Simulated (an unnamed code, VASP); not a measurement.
# RbBr: VASP beside the unnamed code

Wanted: the spread between two codes on one cell, functional and k mesh. The cell is taken from a series of runs on this material, whose earlier steps may have relaxed, scaled, displaced or heated it; both programs get it as it stands.

Main program and level: unnamed code; plane waves, with VASP 6.6.1 beside it; BLYP with D3(BJ).

### 1. The structure

Symmetry: Fm-3m, No. 225, cubic system. The conventional cell has a = 6.877 Å, b = 6.877 Å, c = 6.877 Å, α = 90.00°, β = 90.00°, γ = 90.00°. Nearest to Rb lie 6 Br at 3.44 Å. Nearest to Br lie 6 Rb at 3.44 Å. Farther neighbours and most contacts between anions are not listed.

### 2. VASP: relaxation of cell and atoms, BLYP with D3(BJ)

The relaxed volume is the usual yardstick between codes: in a stiff, nearly cubic crystal its relative difference is about their pressure difference at one cell divided by the bulk modulus.

Lines of VASP's logs that name or quote its potential files are left out.

File INCAR:

```
SYSTEM = RbBr
PREC = Accurate
ENCUT = 500
EDIFF = 1E-07
NELM = 120
ISMEAR = 0
SIGMA = 0.02
LREAL = .FALSE.
ALGO = Normal
GGA = B5
ALDAX = 1
AGGAX = 1
AGGAC = 1
ALDAC = 0
IVDW = 12
VDW_S6 = 1
VDW_S8 = 2.6996
VDW_A1 = 0.4298
VDW_A2 = 4.2359
NBANDS = 14
LORBIT = 11
LWAVE = .FALSE.
LCHARG = .FALSE.
ISIF = 3
IBRION = 2
NSW = 80
EDIFFG = -0.005
LASPH = .TRUE.
GGA_COMPAT = .FALSE.
NELMIN = 4
EFERMI = MIDGAP
```

File POSCAR:

```
RbBr
1.0
    0.0000000000      3.4384000000      3.4384000000
    3.4384000000      0.0000000000      3.4384000000
    3.4384000000      3.4384000000      0.0000000000
Rb Br
1 1
Direct
    0.0000000000      0.0000000000      0.0000000000
    0.5000000000      0.5000000000      0.5000000000
```

File KPOINTS:

```
Automatic mesh
0
Gamma
6 6 6
0 0 0
```

Potentials, in the order of the species: Rb_sv and Br (PBE family, release 64).

Command:

```console
> mpirun -np 1 vasp_std
```

Numbers of over 12 decimals in the logs are rounded to 6 here.

Output:

```text
[banner, memory and clock lines left out]
running    1 mpi-ranks, on    1 nodes
 distrk:  each k-point on    1 cores,    1 groups
 distr:  one band on    1 cores,    1 groups

 POSCAR found type information on POSCAR RbBr
 POSCAR found :  2 types and       2 ions
|                                                                             |
|               ----> ADVICE to this user running VASP <----                  |
|                                                                             |
|     You enforced a specific xc type in the INCAR file but a different       |
|     [... a line on the potential file left out ...]
|     I HOPE YOU KNOW WHAT YOU ARE DOING!                                     |
|                                                                             |

 LDA part: xc-table for (Slater(with rela. corr.)+VWN5), standard interpolation
 POSCAR, INCAR and KPOINTS ok, starting setup
 FFT: planning ... GRIDC
 FFT: planning ... GRID_SOFT
 FFT: planning ... GRID
 WAVECAR not read
 entering main loop
       N       E                     dE             d eps       ncg     rms          rms(c)
DAV:   1     0.856844247794E+02    0.85684E+02   -0.65060E+03   448   0.951E+02
DAV:   2     0.328280310329E+00   -0.85356E+02   -0.79831E+02   648   0.172E+02
DAV:   3    -0.579115403672E+01   -0.61194E+01   -0.60873E+01   594   0.476E+01
DAV:   4    -0.595601382188E+01   -0.16486E+00   -0.16482E+00   640   0.745E+00
DAV:   5    -0.595710658573E+01   -0.10928E-02   -0.10927E-02   600   0.627E-01    0.255E+00
DAV:   6    -0.569801601155E+01    0.25909E+00   -0.35205E-01   526   0.270E+00    0.165E+00
DAV:   7    -0.566619530087E+01    0.31821E-01   -0.13575E-01   574   0.184E+00    0.890E-01
DAV:   8    -0.567025711093E+01   -0.40618E-02   -0.12220E-02   524   0.713E-01    0.973E-02
DAV:   9    -0.567036743457E+01   -0.11032E-03   -0.69622E-04   592   0.131E-01    0.578E-02
DAV:  10    -0.567046270065E+01   -0.95266E-04   -0.88673E-05   454   0.767E-02    0.791E-03
DAV:  11    -0.567046407245E+01   -0.13718E-05   -0.64385E-06   578   0.153E-02    0.439E-03
DAV:  12    -0.567046424092E+01   -0.16848E-06   -0.13402E-06   454   0.749E-03    0.113E-03
DAV:  13    -0.567046428607E+01   -0.45145E-07   -0.30908E-08   468   0.129E-03
   1 F= -.65963789E+01 E0= -.65963789E+01  d E =-.659638E+01
 curvature:   0.00 expect dE= 0.000E+00 dE for cont linesearch  0.000E+00
 trial: gam= 0.00000 g(F)=  0.330E-60 g(S)=  0.311E-03 ort = 0.000E+00 (trialstep = 0.100E+01)
 search vector abs. value=  0.311E-03
 bond charge predicted
       N       E                     dE             d eps       ncg     rms          rms(c)
DAV:   1    -0.566841588647E+01    0.20484E-02   -0.39000E-02   460   0.122E+00    0.220E-01
DAV:   2    -0.566670136535E+01    0.17145E-02   -0.33009E-03   576   0.347E-01    0.962E-02
DAV:   3    -0.566629329164E+01    0.40807E-03   -0.12730E-03   592   0.202E-01    0.301E-02
DAV:   4    -0.566630058419E+01   -0.72926E-05   -0.82300E-05   662   0.396E-02    0.142E-02
DAV:   5    -0.566630439639E+01   -0.38122E-05   -0.63052E-06   826   0.160E-02    0.556E-03
DAV:   6    -0.566630494800E+01   -0.55161E-06   -0.49658E-07   514   0.544E-03    0.149E-03
DAV:   7    -0.566630485692E+01    0.91078E-07   -0.90609E-09   266   0.766E-04
   2 F= -.65965938E+01 E0= -.65965938E+01  d E =-.214909E-03
 trial-energy change:   -0.000215  1 .order   -0.000229   -0.000311   -0.000147
 step:   1.8993(harm=  1.8993)  dis= 0.00000  next Energy=    -6.596674 (dE=-0.295E-03)
 bond charge predicted
       N       E                     dE             d eps       ncg     rms          rms(c)
DAV:   1    -0.566410321446E+01    0.22017E-02   -0.31576E-02   448   0.110E+00    0.198E-01
DAV:   2    -0.566271471381E+01    0.13885E-02   -0.26731E-03   582   0.313E-01    0.867E-02
DAV:   3    -0.566238341608E+01    0.33130E-03   -0.10330E-03   586   0.182E-01    0.271E-02
DAV:   4    -0.566238955823E+01   -0.61422E-05   -0.66785E-05   668   0.357E-02    0.128E-02
DAV:   5    -0.566239276861E+01   -0.32104E-05   -0.50906E-06   820   0.144E-02    0.502E-03
DAV:   6    -0.566239325923E+01   -0.49062E-06   -0.40302E-07   526   0.492E-03    0.134E-03
DAV:   7    -0.566239317705E+01    0.82184E-07   -0.73869E-09   254   0.689E-04
   3 F= -.65966450E+01 E0= -.65966450E+01  d E =-.266068E-03
 curvature:  -0.95 expect dE=-0.847E-07 dE for cont linesearch -0.847E-07
 trial: gam= 0.00000 g(F)=  0.854E-60 g(S)=  0.892E-07 ort =-0.527E-05 (trialstep = 0.118E+01)
 search vector abs. value=  0.893E-07
 reached required accuracy - stopping structural energy minimisation
```

From OUTCAR (step 2):

```text
ion  position               nearest neighbor table
   1  0.000  0.000  0.000-   2 3.44   2 3.44   2 3.44   2 3.44   2 3.44   2 3.44
   2  0.500  0.500  0.500-   1 3.44   1 3.44   1 3.44   1 3.44   1 3.44   1 3.44

  LATTYP: Found a face centered cubic cell.
 ALAT       =     6.8768000000

 Subroutine GETGRP returns: Found 48 space group operations
 (whereof 48 operations were pure point group operations)

The static configuration has the point symmetry O_h .

 Found     16 irreducible k-points:

   k-points           NKPTS =     16   k-points in BZ     NKDIM =     16   number of bands    NBANDS=     14

   dimension x,y,z NGX =    36 NGY =   36 NGZ =   36
   dimension x,y,z NGXF=    72 NGYF=   72 NGZF=   72

   ENCUT  =  500.0 eV  36.75 Ry    6.06 a.u.   8.87  8.87  8.87*2*pi/ulx,y,z

   NELECT =      16.0000    total number of electrons

 k-points in reciprocal lattice and weights: Automatic mesh
   0.00000000  0.00000000  0.00000000       0.005
   0.16666667  0.00000000  0.00000000       0.037
   0.33333333  0.00000000  0.00000000       0.037
   0.50000000  0.00000000  0.00000000       0.019
   0.16666667  0.16666667  0.00000000       0.028
   0.33333333  0.16666667  0.00000000       0.111
   0.50000000  0.16666667  0.00000000       0.111
  -0.33333333  0.16666667  0.00000000       0.111
  -0.16666667  0.16666667  0.00000000       0.056
[...]
-0.33333333  0.33333333  0.16666667       0.111
  -0.33333333  0.50000000  0.16666667       0.056

 Edisp (eV)   -0.93029

 average (electrostatic) potential at core
       1 -38.4000       2 -64.0831

 E-fermi :   0.7377

 k-point     1 :       0.0000    0.0000    0.0000
  band No.  band energies     occupation
    ...
      4      -9.9735      2.00000
      5      -9.9735      2.00000
      6      -1.4460      2.00000
      7      -1.4460      2.00000
      8      -1.4460      2.00000
      9       2.9215      0.00000
     10       5.7767      0.00000
     11       5.7767      0.00000
     12       5.7767      0.00000
     13       6.6776      0.00000
    ...

 k-point     2 :       0.1667    0.0000    0.0000
  band No.  band energies     occupation
    ...
      4      -9.9755      2.00000
      5      -9.9614      2.00000
      6      -1.7495      2.00000
      7      -1.5414      2.00000
      8      -1.5414      2.00000
      9       3.5635      0.00000
     10       5.6770      0.00000
     11       6.1037      0.00000
     12       6.1037      0.00000
     13       7.0845      0.00000
    ...

 k-point     3 :       0.3333    0.0000    0.0000
  band No.  band energies     occupation
    ...
      4      -9.9793      2.00000
      5      -9.9373      2.00000
      6      -2.2309      2.00000
      7      -1.7196      2.00000
      8      -1.7196      2.00000
      9       4.8294      0.00000
     10       5.8645      0.00000
     11       7.0127      0.00000
     12       7.0127      0.00000
     13       8.1023      0.00000
    ...

 Edisp (eV)   -0.93425

  Total       0.00111     0.00111     0.00111     0.00000     0.00000     0.00000
  in kB       0.02208     0.02208     0.02208     0.00000     0.00000     0.00000
  external pressure =        0.02 kB  Pullay stress =        0.00 kB

  energy-cutoff  :      500.00
  volume of cell :       80.57
      direct lattice vectors                 reciprocal lattice vectors
    -0.000000000  3.428073030  3.428073030    -0.145854536  0.145854536  0.145854536
     3.428073030  0.000000000  3.428073030     0.145854536 -0.145854536  0.145854536
     3.428073030  3.428073030  0.000000000     0.145854536  0.145854536 -0.145854536

 POSITION                                       TOTAL-FORCE (eV/Angst)
 -----------------------------------------------------------------------------------
      0.00000      0.00000      0.00000         0.000000      0.000000     -0.000000
      3.42807      3.42807      3.42807        -0.000000     -0.000000      0.000000
 -----------------------------------------------------------------------------------
    total drift:                                0.000000      0.000000      0.000000

  FREE ENERGIE OF THE ION-ELECTRON SYSTEM (eV)
  ---------------------------------------------------
  free  energy   TOTEN  =        -6.5966449546 eV

  energy  without entropy=       -6.5966449546  energy(sigma->0) =       -6.59664495

 reached required accuracy - stopping structural energy minimisation

 total charge
# of ion       s       p       d       tot
------------------------------------------
    1        1.941   5.389   0.024   7.354
    2        1.625   3.306   0.001   4.932
--------------------------------------------------
tot          3.566   8.695   0.025  12.285

[... 3 further parts left out ...]
```

CONTCAR:

```
RbBr
   1.00000000000000
    -0.0000000000000000    3.4280730297432878    3.4280730297432878
     3.4280730297432878    0.0000000000000000    3.4280730297432878
     3.4280730297432878    3.4280730297432878    0.0000000000000000
  Rb              Br
     1     1
Direct
     0.0000000000000000    0.0000000000000000    0.0000000000000000
     0.5000000000000000    0.5000000000000000    0.5000000000000000
```

### 3. The unnamed code: relaxation of cell and atoms, BLYP with D3(BJ)

The unnamed code runs on its default PAW (the set named soft_2) files.

The same cell, functional (in two slightly different forms), mesh and smearing now go to the unnamed code, which takes its cutoff from its data sets.

File input.yaml:

```yaml
crystal:
  lattice:
    - [0.0, 3.4384, 3.4384]
    - [3.4384, 0.0, 3.4384]
    - [3.4384, 3.4384, 0.0]
  atoms:
    - { symbol: Rb, position: [0.0, 0.0, 0.0] }
    - { symbol: Br, position: [0.5, 0.5, 0.5] }
kpoints:
  mp_grid: { grid: [6, 6, 6] }
hamiltonian:
  xc: blyp
  dispersion: d3bj
scf:
  occupations: { method: gaussian, width: 0.02 }
output:
  forces: true
  stress: true
  eigenvalues: true
  write_density: true
  write_potential: true
  elf: true
  volumetric_format: npy
relax:
  adjacent_minimum: "off"
  f_tol: 0.005
  max_steps: 60
  cell: { stress_tol: 0.03 }
```

Command:

```console
> dft run input.yaml --threads 4 --pin off --max-ram 8192MiB --backend cpu --events-out ev --progress --plain --runs-dir out
```

Output:

```text
Engine: dft, aarch64-unknown-linux-gnu
Pseudopotentials: kind: paw
Pseudopotential: Rb, paw, valence charge 9, recommended cutoff 420 eV (normal), Rb.paw
Pseudopotential: Br, paw, valence charge 7, recommended cutoff 420 eV (normal), Br.paw
Functional definition: BLYP
  parameter beta = 0.0042
  parameter a = 0.04918
  parameter b = 0.132
  parameter c = 0.2533
  parameter d = 0.349
  exchange = b88_x(beta = beta)
  correlation = lyp_c(a = a, b = b, c = c, d = d)
Crystal: 2 atoms, lattice volume = 81.302 Å³
Basis set: ecut = 420 eV, 1639 PW (Γ), exchange–correlation on 72×72×72 points (8 copies of the dense FFT grid, shifted against one another)
Bands: 12, of which v1, the nominal top of the filled ones, is band 8 counted from 1 (7 counted from 0)
Symmetry: 48 space group operations
Space group: Fm-3m (ITA 225), of the structure as read, at distance tolerance 4.3e-5 Å
k-points: 16 of 216
Non-local potential: Rb, projectors of the file, l = 0: 3, l = 1: 2, l = 2: 2
Non-local potential: Br, projectors of the file, l = 0: 2, l = 1: 2, l = 2: 2
PAW form: soft (Blöchl's): semilocal exchange-correlation on the pseudo side does not see the compensation charge
PAW frozen core: Rb, regenerated for the run's functional, and the local potential with it (the file was generated under x = pbe(κ = 0.804, μ = 0.219515), c = pbe(β = 0.066725))
PAW frozen core: Br, regenerated for the run's functional, and the local potential with it (the file was generated under x = pbe(κ = 0.804, μ = 0.219515), c = pbe(β = 0.066725))
PAW one-centre angular grid: Rb, 110 points (default); XC on 64 Gauss nodes
PAW one-centre angular grid: Br, 110 points (default); XC on 64 Gauss nodes
Initial density: superposition of atomic densities (neutral atoms: chi_scale 0, normalization atom), corrected by the library's trained network
Initial wavefunctions: pseudopotential atomic-orbital guess
Functional: x = b88, c = lyp
SCF iter   1: F=—  HF=-6079.040781 eV  |F-HF|=—  |Δ(HF+E_count)|=         —  Δρ=3.10e-3  dr2=5.44e-3  ethr=1.77e-3  ⟨swp⟩=8.2  Hψ=1403  notcnv=0
preconditioner: auto → none  [insulator: Δε(μ)=4.361 eV  Ē_g=13.363 eV  σ=0.020 eV  W_gap=1.00  n_scr=14 (ndim 8)  ℏωp=15.4 eV  f_vac=0.082  D(μ)=0.00/eV (n_scr^D=0)  ε∞_Penn≈2.3]
SCF iter   2: F=—  HF=-6079.039376 eV  |F-HF|=—  |Δ(HF+E_count)|=   1.41e-3  Δρ=1.05e-3  dr2=5.10e-4  ethr=3.40e-5  ⟨swp⟩=2.0  Hψ=496  notcnv=0
SCF iter   3: F=—  HF=-6079.039301 eV  |F-HF|=—  |Δ(HF+E_count)|=   7.46e-5  Δρ=4.96e-4  dr2=7.80e-5  ethr=3.19e-6  ⟨swp⟩=2.3  Hψ=256  notcnv=0
SCF iter   4: F=—  HF=-6079.039316 eV  |F-HF|=—  |Δ(HF+E_count)|=   1.49e-5  Δρ=4.73e-5  dr2=6.07e-7  ethr=4.87e-7  ⟨swp⟩=2.1  Hψ=315  notcnv=0
iter 5 did not close the SCF: its close was put off for the readings that it lacked (scf_convergence_deferred on its scf_iter line)
SCF iter   5: F=-6079.039316 eV  HF=-6079.039316 eV  |F-HF|=9.79e-9  |Δ(HF+E_count)|=   3.19e-7  Δρ=6.32e-6  dr2=8.06e-9  ethr=3.79e-9  ⟨swp⟩=2.3  Hψ=271  notcnv=0
SCF iter   6: F=-6079.039316 eV  HF=-6079.039316 eV  |F-HF|=2.85e-10  |Δ(HF+E_count)|=   1.10e-8  Δρ=7.16e-7  dr2=3.96e-10  ethr=5.04e-11  ⟨swp⟩=6.7  Hψ=1191  notcnv=0
SCF 1 converged in 6 iterations: F = -6079.039316 eV  dr2 = 3.96e-10
  greatest PAW one-centre occupation: 0.973 electrons in one spin orbital (limit 2), on the Rb atom at site 0 (counted from 0), in its partial waves of l = 0
relax step   1: F+E_penalty+E_count = -6079.03931608 eV  Δ(F+E_penalty+E_count) = +0.000e0 eV  max|allowed force component| = 1.030e-29 eV/Å  Δτ_max = 0.0000 Å  P = -0.175 GPa  Ω = 81.302 Å³  (6 SCF iters, dr2 threshold 1.00e-7 eV, accepted)
[...]
relax step   2: F+E_penalty+E_count = -6079.03972165 eV  Δ(F+E_penalty+E_count) = -4.056e-4 eV  max|allowed force component| = 2.761e-30 eV/Å  Δτ_max = 0.0000 Å  P = -0.096 GPa  Ω = 80.849 Å³  energy of the carried Pulay correction = +2.130e-5 eV  (4 SCF iters, dr2 threshold 7.69e-8 eV, accepted)
[...]
relax step   3: F+E_penalty+E_count = -6079.03990799 eV  Δ(F+E_penalty+E_count) = -1.863e-4 eV  max|allowed force component| = 3.287e-30 eV/Å  Δτ_max = 0.0000 Å  P = +0.002 GPa  Ω = 80.304 Å³  energy of the carried Pulay correction = +4.709e-5 eV  (4 SCF iters, dr2 threshold 2.32e-8 eV, accepted)
[...]
relax step   4: F+E_penalty+E_count = -6079.03986054 eV  Δ(F+E_penalty+E_count) = +4.745e-5 eV  max|allowed force component| = 1.101e-30 eV/Å  Δτ_max = 0.0000 Å  P = +0.003 GPa  Ω = 80.304 Å³  stress off target by 2.60e-3 GPa  SCF on the basis re-selected at this cell (its energy is not comparable with the rows above)  (5 SCF iters)
basis re-selected at this cell: Δ(F+E_penalty+E_count) = +4.745e-5 eV, ΔP = +0.000 GPa vs the last step (what re-selecting the basis moved, of the pressure what is left beyond the Pulay correction that the steps carried, after the strain that the cell walked since its last selection, with what the two solves' SCF thresholds leave and, on support functions, any second-order correction that the steps lacked; it is no m [...]
SCF converged after 5 iterations
Free energy (F): -6079.039861 eV
Harris-Foulkes:  -6079.039861 eV  (|F-HF|=9.09e-13)
Internal energy: -6079.039861 eV  (E = F + TS)
E sigma→0 (E₀):  -6079.039861 eV
Fermi energy:    3.713201 eV
--- Per-component energies (eV) ---
  E_band       = -102.685447
  E_kinetic    = 328.233306
  E_local      = -802.049658  (includes V_loc(G=0)·N_el)
  E_nonlocal   = 245.667481
  E_hartree    = 206.375396
  E_xc         = -394.026566
  E_vxc        = -237.833563  (∫ρ·V_xc dr)
  E_paw        = -4891.505308  (= ΣΔE_a)
  E_vpaw       = -49.453806  (= ΣTr[D̂ρ^β])
  E_aug_tail   = -0.000001  (compensation charges beyond the density's cutoff)
  E_ewald      = -770.950352
  E_disp       = -0.937480  (pairwise vdW)
  E_core_change = 0.153323  (= ΣΔE_core)
  E_smearing   = -0.000000  (= −TS)
  E_closure    = -0.000000  (closes the sum)
  Σ components = -6079.039861   (vs F -6079.039861, Δ=0.00e0)
--- Forces (eV/Å), atoms counted from 1 ---
  atom   1  Rb    -0.00000000     0.00000000     0.00000000
  atom   2  Br     0.00000000     0.00000000    -0.00000000
  max |Σ_I F_I| component: 2.01e-30 eV/Å
--- Stress (GPa, compression-positive) ---
        0.002604      -0.000000      -0.000000
       -0.000000       0.002604      -0.000000
       -0.000000      -0.000000       0.002604
  P = ⅓ Tr σ = 0.0026 GPa (0.026 kbar)
--- Band table (eV; the first three rows and the last of 16) ---
  k-point 0: bands = [... 4 lower, -7.0014, 1.5350, 1.5350, 1.5350, 5.8913, 8.7706, 8.7706, 8.7706]
  k-point 1: bands = [... 4 lower, -6.9895, 1.2298, 1.4396, 1.4396, 6.5372, 8.6680, 9.0976, 9.0976]
  k-point 2: bands = [... 4 lower, -6.9661, 0.7467, 1.2614, 1.2614, 7.8113, 8.8547, 10.0076, 10.0076]
  k-point 15: bands = [... 4 lower, -7.0061, 1.1200, 1.1245, 1.2751, 7.8627, 9.3410, 9.5589, 10.4189]
--- Relaxed structure (3 steps of the walk, 3 accepted, 1 SCFs on fresh bases) ---
  F+E_penalty+E_count = -6079.03986054 eV   max|allowed force component| = 1.101e-30 eV/Å   (the final SCF, on the basis selected at the relaxed cell)
  cell:  # Å, volume = 80.3044 Å³
    - [0, 3.424284, 3.424284]
    - [3.424284, 0, 3.424284]
    - [3.424284, 3.424284, 0]
  atoms:
    - { symbol: Rb, position: [0, 0, 0] }
    - { symbol: Br, position: [0.5, 0.5, 0.5] }
```

The job ended after 1.4 s (4 threads of Arm Neoverse V2, shared host; peak memory 0.38 GiB).

### 4. Comparison

Known differences besides the potentials themselves: the cutoff is 420 eV in the unnamed code and 500 eV in VASP; the unnamed code makes its cores anew for this functional, VASP keeps those of its PBE data sets; VASP's log shows a relativistic correction to its local exchange, the unnamed code's none; the unnamed code adds a Pulay correction to the stress that steers its cell, VASP none. Total energies have different zeros and are not compared.

The two programs side by side:

| quantity | unnamed code | VASP | difference |
| --- | --- | --- | --- |
| volume (Å³) | 80.30 | 80.57 | -0.33 % |
| edge a after relaxation, in the typed setting (Å) | 4.843 | 4.848 | -0.11 % |

### 5. Results

| Quantity | Value |
| --- | --- |
| difference in volume (relaxation of cell and atoms, BLYP with D3(BJ)) | -0.33 % |

The difference in volume is -0.33 % (relaxation of cell and atoms, BLYP with D3(BJ)), within the 1.2 % picked in this series as the mark of a large difference, as far as the stopping tolerances let one tell. 2 further pairs of this series are not shown here. Such differences can come from data sets, numerical settings and the points named under the comparisons, not from the functional's error against experiment.

[Lines on the potential files, build, host, timing and source positions are cut from VASP's logs without a mark.]

[Logs are printed without paths, hosts, clocks, repeated set-up lines and the standing remarks that a program may print on its own settings, such as how far it seeks lower states.]

[Hosts, paths, dates, database ids (printed as entryN), source tags and the programs' standing remarks are cut or masked in the printed files.]

[VASP runs that did not converge can be left out without a line of their own.]
